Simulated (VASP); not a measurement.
# LuSi2Rh2: the relaxed cell at several levels

Aim: relax LuSi2Rh2 at several levels and hold each cell against experiment. The levels: PBEsol, LDA, PBE, r2SCAN and PBEsol + D3(BJ). The start is a cell from a database of measured crystal structures.

Program: VASP 6.6.1. Level of theory: PBEsol, 4f electrons in the core; plane waves and PAW (Lu_3, Si, Rh_pv), in the first sound run; inputs show where later runs differ. Results are calculated unless marked as measured.

Experimental background.

“Electronic Structure of LuRh2Si2: "Small" Fermi Surface Reference to YbRh2Si2” (2013, arxiv:1305.4555) quotes from earlier work for LuRh2Si2, tetragonal ThCr2Si2 type (powdered single crystals, 300 K): lattice constant a 4.006 ± 0.001 Å [room-temperature value]; lattice constant c 9.838 ± 0.003 Å [room-temperature value].

### 1. The starting structure

Before any relaxation, the start is as follows. The structure is tetragonal, space group I4/mmm (No. 139). The conventional cell has a = 4.005 Å, b = 4.005 Å, c = 9.830 Å, α = 90.00°, β = 90.00°, γ = 90.00°. Nearest to Lu lie 10 Si at 3.14 to 3.56 Å and 8 Rh at 3.17 Å. Nearest to Si lie 4 Rh at 2.29 Å and 5 Si at 2.71 to 3.59 Å and 5 Lu at 3.14 to 3.56 Å. Nearest to Rh lie 4 Si at 2.29 Å and 4 Rh at 2.83 Å and 4 Lu at 3.17 Å. Farther neighbours are not listed.

Coordinates:

```
Lu Si Rh
1.0
    -4.00500    0.00000    0.00000
     0.00000    4.00500    0.00000
     2.00250   -2.00250   -4.91500
Lu Si Rh
1 2 2
Direct
  0.00000 0.00000 0.00000
  0.63800 0.63800 0.27600
  0.36200 0.36200 0.72400
  0.75000 0.25000 0.50000
  0.25000 0.75000 0.50000
```

### 2. Relaxation with PBEsol

Properties are meant for the cell that this level of theory prefers, so cell and atoms are relaxed first (ISIF = 3) until forces and stress are small; EDIFFG sets the threshold. PBEsol restores the gradient expansion of exchange and is tuned for the cells of solids.

Contents of INCAR:

```
SYSTEM = LuSi2Rh2
PREC = Accurate
ENCUT = 520
EDIFF = 1E-06
NELM = 100
ISMEAR = -1
SIGMA = 0.05
LREAL = .FALSE.
ALGO = Normal
GGA = PS
NBANDS = 29
LASPH = .TRUE.
LORBIT = 11
LWAVE = .FALSE.
LCHARG = .FALSE.
KPAR = 2
IBRION = 2
NSW = 60
ISIF = 3
EDIFFG = -0.01
```

Contents of POSCAR:

```
LuSi2Rh2
1.0
   -4.0050000000      0.0000000000      0.0000000000
    0.0000000000      4.0050000000      0.0000000000
    2.0025000000     -2.0025000000     -4.9150000000
Lu Si Rh
1 2 2
Direct
    0.0000000000      0.0000000000      0.0000000000
    0.6380000000      0.6380000000      0.2760000000
    0.3620000000      0.3620000000      0.7240000000
    0.7500000000      0.2500000000      0.5000000000
    0.2500000000      0.7500000000      0.5000000000
```

Contents of KPOINTS:

```
Automatic mesh
0
Gamma
6 6 6
0 0 0
```

PAW data sets: Lu_3, Si and Rh_pv (PBE family, release 64).

Run with:

```bash
$ mpirun -np 2 vasp_std
```

Output:

```text
[banner, memory and clock lines left out]
running    2 mpi-ranks, on    1 nodes
 distrk:  each k-point on    1 cores,    2 groups
 distr:  one band on    1 cores,    1 groups

 POSCAR found type information on POSCAR LuSiRh
 POSCAR found :  3 types and       5 ions
|                                                                             |
|               ----> ADVICE to this user running VASP <----                  |
|                                                                             |
|     You enforced a specific xc type in the INCAR file but a different       |
|     [... a line on the potential file left out ...]
|     I HOPE YOU KNOW WHAT YOU ARE DOING!                                     |
|                                                                             |

 LDA part: xc-table for (Slater+PW92), standard interpolation
 POSCAR, INCAR and KPOINTS ok, starting setup
 FFT: planning ... GRIDC
 FFT: planning ... GRID_SOFT
 FFT: planning ... GRID
 WAVECAR not read
 entering main loop
       N       E                     dE             d eps       ncg     rms          rms(c)
DAV:   1     0.381046546723E+03    0.38105E+03   -0.25669E+04  2786   0.181E+03
DAV:   2    -0.225167111878E+02   -0.40356E+03   -0.39047E+03  2760   0.674E+02
DAV:   3    -0.393072295329E+02   -0.16791E+02   -0.16228E+02  2848   0.114E+02
DAV:   4    -0.395905330693E+02   -0.28330E+00   -0.28234E+00  2670   0.120E+01
DAV:   5    -0.395951663661E+02   -0.46333E-02   -0.46112E-02  2343   0.127E+00    0.300E+01
DAV:   6    -0.384477715402E+02    0.11474E+01   -0.12491E+01  2273   0.259E+01    0.129E+01
DAV:   7    -0.380778486511E+02    0.36992E+00   -0.57925E+00  2731   0.203E+01    0.113E+01
DAV:   8    -0.378358767779E+02    0.24197E+00   -0.81688E-01  2520   0.726E+00    0.315E+00
DAV:   9    -0.378289857756E+02    0.68910E-02   -0.13824E-01  2739   0.258E+00    0.822E-01
DAV:  10    -0.378241738915E+02    0.48119E-02   -0.32552E-02  2373   0.143E+00    0.171E-01
DAV:  11    -0.378241669428E+02    0.69487E-05   -0.10191E-03  2468   0.241E-01    0.902E-02
DAV:  12    -0.378241774157E+02   -0.10473E-04   -0.61396E-05  2917   0.705E-02    0.333E-02
DAV:  13    -0.378241690193E+02    0.83964E-05   -0.36579E-05  2519   0.467E-02    0.657E-03
DAV:  14    -0.378241687127E+02    0.30656E-06   -0.83681E-07  1190   0.751E-03
   1 F= -.37824169E+02 E0= -.37816612E+02  d E =-.378242E+02
 curvature:   0.00 expect dE= 0.000E+00 dE for cont linesearch  0.000E+00
 trial: gam= 0.00000 g(F)=  0.107E+01 g(S)=  0.265E+00 ort = 0.000E+00 (trialstep = 0.100E+01)
 search vector abs. value=  0.134E+01
 bond charge predicted
       N       E                     dE             d eps       ncg     rms          rms(c)
DAV:   1    -0.451654260943E+02   -0.73413E+01   -0.12716E+02  2423   0.117E+02    0.214E+01
DAV:   2    -0.420031500447E+02    0.31623E+01   -0.86241E+01  2889   0.677E+01    0.133E+01
DAV:   3    -0.380950104893E+02    0.39081E+01   -0.17819E+01  2934   0.404E+01    0.654E+00
DAV:   4    -0.380876783012E+02    0.73322E-02   -0.76394E-01  2798   0.586E+00    0.447E+00
DAV:   5    -0.380496308300E+02    0.38047E-01   -0.85912E-02  2630   0.174E+00    0.163E+00
DAV:   6    -0.380466977825E+02    0.29330E-02   -0.12263E-02  2822   0.126E+00    0.512E-01
DAV:   7    -0.380462094209E+02    0.48836E-03   -0.29568E-03  2880   0.590E-01    0.125E-01
DAV:   8    -0.380462144456E+02   -0.50246E-05   -0.33458E-04  2660   0.122E-01    0.500E-02
DAV:   9    -0.380462051234E+02    0.93221E-05   -0.50118E-05  2676   0.620E-02    0.125E-02
DAV:  10    -0.380462055609E+02   -0.43748E-06   -0.21295E-06  1445   0.109E-02
   2 F= -.38046206E+02 E0= -.38038311E+02  d E =-.222037E+00
[... from here on, the cycles between the ionic steps are left out ...]
   3 F= -.38211368E+02 E0= -.38206423E+02  d E =-.387199E+00
   4 F= -.38385056E+02 E0= -.38377706E+02  d E =-.173688E+00
   5 F= -.38407356E+02 E0= -.38399374E+02  d E =-.195988E+00
   6 F= -.38407413E+02 E0= -.38399452E+02  d E =-.196045E+00
   7 F= -.38408776E+02 E0= -.38401465E+02  d E =-.136296E-02
   8 F= -.38411971E+02 E0= -.38404306E+02  d E =-.455840E-02
   9 F= -.38412699E+02 E0= -.38405280E+02  d E =-.728367E-03
  10 F= -.38412745E+02 E0= -.38405408E+02  d E =-.774236E-03
 curvature:  -0.56 expect dE=-0.933E-04 dE for cont linesearch -0.191E-08
 trial: gam= 0.11104 g(F)=  0.651E-04 g(S)=  0.101E-03 ort =-0.230E-05 (trialstep = 0.850E+00)
 search vector abs. value=  0.185E-03
 bond charge predicted
       N       E                     dE             d eps       ncg     rms          rms(c)
DAV:   1    -0.384145257167E+02   -0.17801E-02   -0.26694E-02  2381   0.180E+00    0.344E-01
DAV:   2    -0.384136413331E+02    0.88438E-03   -0.18199E-02  2611   0.110E+00    0.193E-01
DAV:   3    -0.384128219005E+02    0.81943E-03   -0.32706E-03  2670   0.511E-01    0.401E-02
DAV:   4    -0.384127995464E+02    0.22354E-04   -0.17000E-04  2803   0.106E-01    0.224E-02
DAV:   5    -0.384127986499E+02    0.89650E-06   -0.10900E-05  2470   0.278E-02    0.146E-02
DAV:   6    -0.384128000796E+02   -0.14297E-05   -0.13607E-06  1317   0.165E-02    0.230E-03
DAV:   7    -0.384128001798E+02   -0.10021E-06   -0.24223E-07  1030   0.117E-02
  11 F= -.38412800E+02 E0= -.38405489E+02  d E =-.549173E-04
 trial-energy change:   -0.000055  1 .order   -0.000053   -0.000141    0.000035
 step:   0.6805(harm=  0.6805)  dis= 0.00095  next Energy=   -38.412802 (dE=-0.564E-04)
 reached required accuracy - stopping structural energy minimisation
```

Wall time 3.6 min (2 MPI ranks of Intel Xeon Platinum 8488C (Sapphire Rapids), shared host); peak memory 0.47 GiB; 6.7 min of CPU time.

The logs omit lines about the potential files and the build; timing stands in the text.

OUTCAR, selected parts (step 2):

```text
ion  position               nearest neighbor table
   1  0.000  0.000  0.000-   2 3.14   3 3.14   2 3.14   3 3.14   3 3.14   2 3.14   3 3.14   2 3.14
                             5 3.17   4 3.17   5 3.17   4 3.17   4 3.17   5 3.17   5 3.17   4 3.17
   2  0.638  0.638  0.276-   4 2.29   5 2.29   5 2.29   4 2.29   3 2.71   1 3.14   1 3.14   1 3.14
                             1 3.14
   3  0.362  0.362  0.724-   4 2.29   5 2.29   5 2.29   4 2.29   2 2.71   1 3.14   1 3.14   1 3.14
                             1 3.14
   4  0.750  0.250  0.500-   2 2.29   3 2.29   3 2.29   2 2.29   5 2.83   5 2.83   5 2.83   5 2.83
                             1 3.17   1 3.17   1 3.17   1 3.17
   5  0.250  0.750  0.500-   2 2.29   3 2.29   3 2.29   2 2.29   4 2.83   4 2.83   4 2.83   4 2.83
                             1 3.17   1 3.17   1 3.17   1 3.17

  LATTYP: Found a body centered tetragonal cell.
 ALAT       =     4.0050000000
 C/A-ratio  =     2.4544319600

 Subroutine GETGRP returns: Found 16 space group operations
 (whereof 16 operations were pure point group operations)

The static configuration has the point symmetry D_4h.

 Found     30 irreducible k-points:

   k-points           NKPTS =     30   k-points in BZ     NKDIM =     30   number of bands    NBANDS=     29

   dimension x,y,z NGX =    30 NGY =   30 NGZ =   42
   dimension x,y,z NGXF=    60 NGYF=   60 NGZF=   84

   ENCUT  =  520.0 eV  38.22 Ry    6.18 a.u.   7.45  7.45 10.55*2*pi/ulx,y,z

   NELECT =      47.0000    total number of electrons

 k-points in reciprocal lattice and weights: Automatic mesh
   0.00000000  0.00000000  0.00000000       0.005
   0.16666667  0.00000000 -0.00000000       0.037
   0.33333333  0.00000000 -0.00000000       0.037
   0.50000000  0.00000000 -0.00000000       0.019
   0.16666667  0.16666667 -0.00000000       0.037
   0.33333333  0.16666667 -0.00000000       0.074
   0.50000000  0.16666667 -0.00000000       0.074
  -0.33333333  0.16666667  0.00000000       0.074
  -0.16666667  0.16666667  0.00000000       0.019
[...]
0.16666667  0.16666667  0.33333333       0.019
   0.00000000  0.00000000  0.50000000       0.005

 average (electrostatic) potential at core
       1 -26.1937       2 -80.0249       3 -80.0249       4 -73.5859       5 -73.5859

 E-fermi :   8.9139

 k-point     1 :       0.0000    0.0000    0.0000
  band No.  band energies     occupation
    ...
     20       7.0133      2.00000
     21       7.6851      2.00000
     22       8.1556      2.00000
     23       8.1557      2.00000
     24       8.5002      1.99949
     25       9.0248      0.19623
     26      11.1278      0.00000
     27      11.1278      0.00000
     28      11.9951      0.00000
     29      12.3653      0.00000

 k-point     2 :       0.1667    0.0000   -0.0000
  band No.  band energies     occupation
    ...
     20       7.1967      2.00000
     21       7.3955      2.00000
     22       7.5004      2.00000
     23       7.8061      2.00000
     24       8.4934      1.99955
     25       9.5256      0.00001
     26      10.3214      0.00000
     27      10.9952      0.00000
     28      13.0011      0.00000
     29      13.4066      0.00000

 k-point     3 :       0.3333    0.0000   -0.0000
  band No.  band energies     occupation
    ...
     19       6.5748      2.00000
     20       6.5842      2.00000
     21       6.6377      2.00000
     22       6.7886      2.00000
     23       7.6073      2.00000
     24       9.1163      0.03430
     25       9.3733      0.00020
     26      11.0962      0.00000
     27      11.6154      0.00000
     28      13.1777      0.00000
    ...

  Total        0.0464530      0.0464530      0.0168410      0.0000000      0.0000000     -0.0000000
  in kB        0.9544128      0.9544128      0.3460108      0.0000000      0.0000000     -0.0000000
  external PRESSURE =       0.7516121 kB  Pullay stress =       0.0000000 kB

  energy-cutoff  :      520.00
  volume of cell :       77.98
      direct lattice vectors                 reciprocal lattice vectors
    -3.988974062  0.000000000  0.000000000    -0.250691026 -0.000000000 -0.102024563
     0.000000000  3.988974062 -0.000000000    -0.000000000  0.250691026 -0.102024563
     1.994487031 -1.994487031 -4.900780614    -0.000000000 -0.000000000 -0.204049126

 POSITION                                       TOTAL-FORCE (eV/Angst)
 -----------------------------------------------------------------------------------
     -1.99449      1.99449     -4.90078         0.000000     -0.000000     -0.000000
     -1.99449      1.99449     -1.18191        -0.000000      0.000000      0.009337
     -0.00000      0.00000     -3.71887         0.000000     -0.000000     -0.009337
     -1.99449      0.00000     -2.45039        -0.000000      0.000000      0.000000
      0.00000      1.99449     -2.45039         0.000000      0.000000     -0.000000
 -----------------------------------------------------------------------------------
    total drift:                               -0.000000      0.000000     -0.000000

  FREE ENERGIE OF THE ION-ELECTRON SYSTEM (eV)
  ---------------------------------------------------
  free  energy   TOTEN  =       -38.4128001798 eV

  energy  without entropy=      -38.3981774868  energy(sigma->0) =      -38.40548883

 reached required accuracy - stopping structural energy minimisation

 total charge
# of ion       s       p       d       tot
------------------------------------------
    1        0.345   6.572   0.998   7.916
    2        0.751   0.926   0.000   1.677
    3        0.751   0.926   0.000   1.677
    4        0.401   6.362   7.285  14.048
    5        0.401   6.362   7.285  14.048
--------------------------------------------------
tot          2.648  21.148  15.568  39.365

[... 3 further parts left out ...]
```

CONTCAR:

```
LuSi2Rh2
   1.00000000000000
    -3.9889740618789187    0.0000000000000000    0.0000000000000000
     0.0000000000000000    3.9889740618789187   -0.0000000000000000
     1.9944870309394593   -1.9944870309394593   -4.9007806140863135
  Lu              Si              Rh
     1     2     2
Direct
     1.0000000000000000    1.0000000000000000    1.0000000000000000
     0.6205834732072678    0.6205834732072678    0.2411669464145429
     0.3794165267927321    0.3794165267927321    0.7588330535854572
     0.7500000000000000    0.2500000000000000    0.5000000000000000
     0.2500000000000000    0.7500000000000000    0.5000000000000000
```

The data set Lu_3 holds the 4f electrons frozen in the core, so no f bands or f moments appear. This run has no spin polarisation. Its electron count is odd, so without a moment it is a metal by construction. The k-mesh is coarse for a metal. The PAW data sets were made with PBE, which is usual practice but a small mismatch for other functionals. The run keeps the 16 symmetry operations of its start, so it cannot find a distortion of lower symmetry.

The steps of the relaxation:

```csv
step,energy less that of the first step (eV),largest force (eV/Å),pressure (GPa),volume (Å³)
1,0.0000,3.3378,6.01,78.84
2,-0.2220,0.4661,-13.85,85.78
3,-0.3872,0.9804,-7.52,82.91
4,-0.5609,0.7551,1.26,77.16
5,-0.5832,0.1715,-1.32,78.52
6,-0.5832,0.2031,-1.16,78.43
7,-0.5846,0.2561,1.30,77.59
8,-0.5878,0.0486,0.15,77.97
9,-0.5885,0.0320,-0.06,78.06
10,-0.5886,0.0260,-0.12,78.08
11,-0.5886,0.0093,0.08,77.98
```

| conventional cell, symmetrised | before | after | change |
| --- | --- | --- | --- |
| a (Å) | 4.005 | 3.989 | -0.4 % |
| b (Å) | 4.005 | 3.989 | -0.4 % |
| c (Å) | 9.830 | 9.802 | -0.3 % |
| volume (Å³/atom) | 15.77 | 15.60 | -1.1 % |

The atoms that moved most (Å, as changes of fractional coordinates times the final cell):

```csv
atom,dx,dy,dz,length
Si2,0.000,0.000,0.171,0.171
Si3,0.000,0.000,-0.171,0.171
```

The relaxed structure:

```xyz
5
Lattice="-3.9890 0.0000 0.0000 0.0000 3.9890 0.0000 1.9945 -1.9945 -4.9008" Properties=species:S:1:pos:R:3 pbc="T T T"
Lu    0.0000    0.0000    0.0000
Si   -1.9945    1.9945   -1.1819
Si    0.0000    0.0000   -3.7189
Rh   -1.9945    0.0000   -2.4504
Rh    0.0000    1.9945   -2.4504
```

This step gave:

- electrons: 47
- bands: 29
- irreducible k-points: 30
- symmetry operations: 16
- free energy (TOTEN): -38.41 eV
- energy at zero smearing: -38.41 eV
- Fermi energy: 8.914 eV
- pressure: 0.07516 GPa
- metallic: yes
- SCF cycles over all ionic steps: 91

It ends with a largest force of 0.009 eV/Å and a pressure of 0.08 GPa. The volume lies -1.1 % from that of the database's start, which holds the thermal and zero-point expansion of its experiment. The conventional cell has a = 3.989 and c = 9.802 Å.

[end of part 1 of 3]

[Lines on the potential files, build, host, timing and source positions are cut from VASP's logs without a mark.]

[Logs are printed without paths, hosts, clocks, repeated set-up lines and the standing remarks that a program may print on its own settings, such as how far it seeks lower states.]

[Hosts, paths, dates, database ids (printed as entryN), source tags and the programs' standing remarks are cut or masked in the printed files.]

[A measured line is paired with the nearest computed mode of its activity, which favours agreement.]

[In band tables of VASP the shares of atoms and orbitals are scaled to a sum of 1 inside the atoms' spheres.]
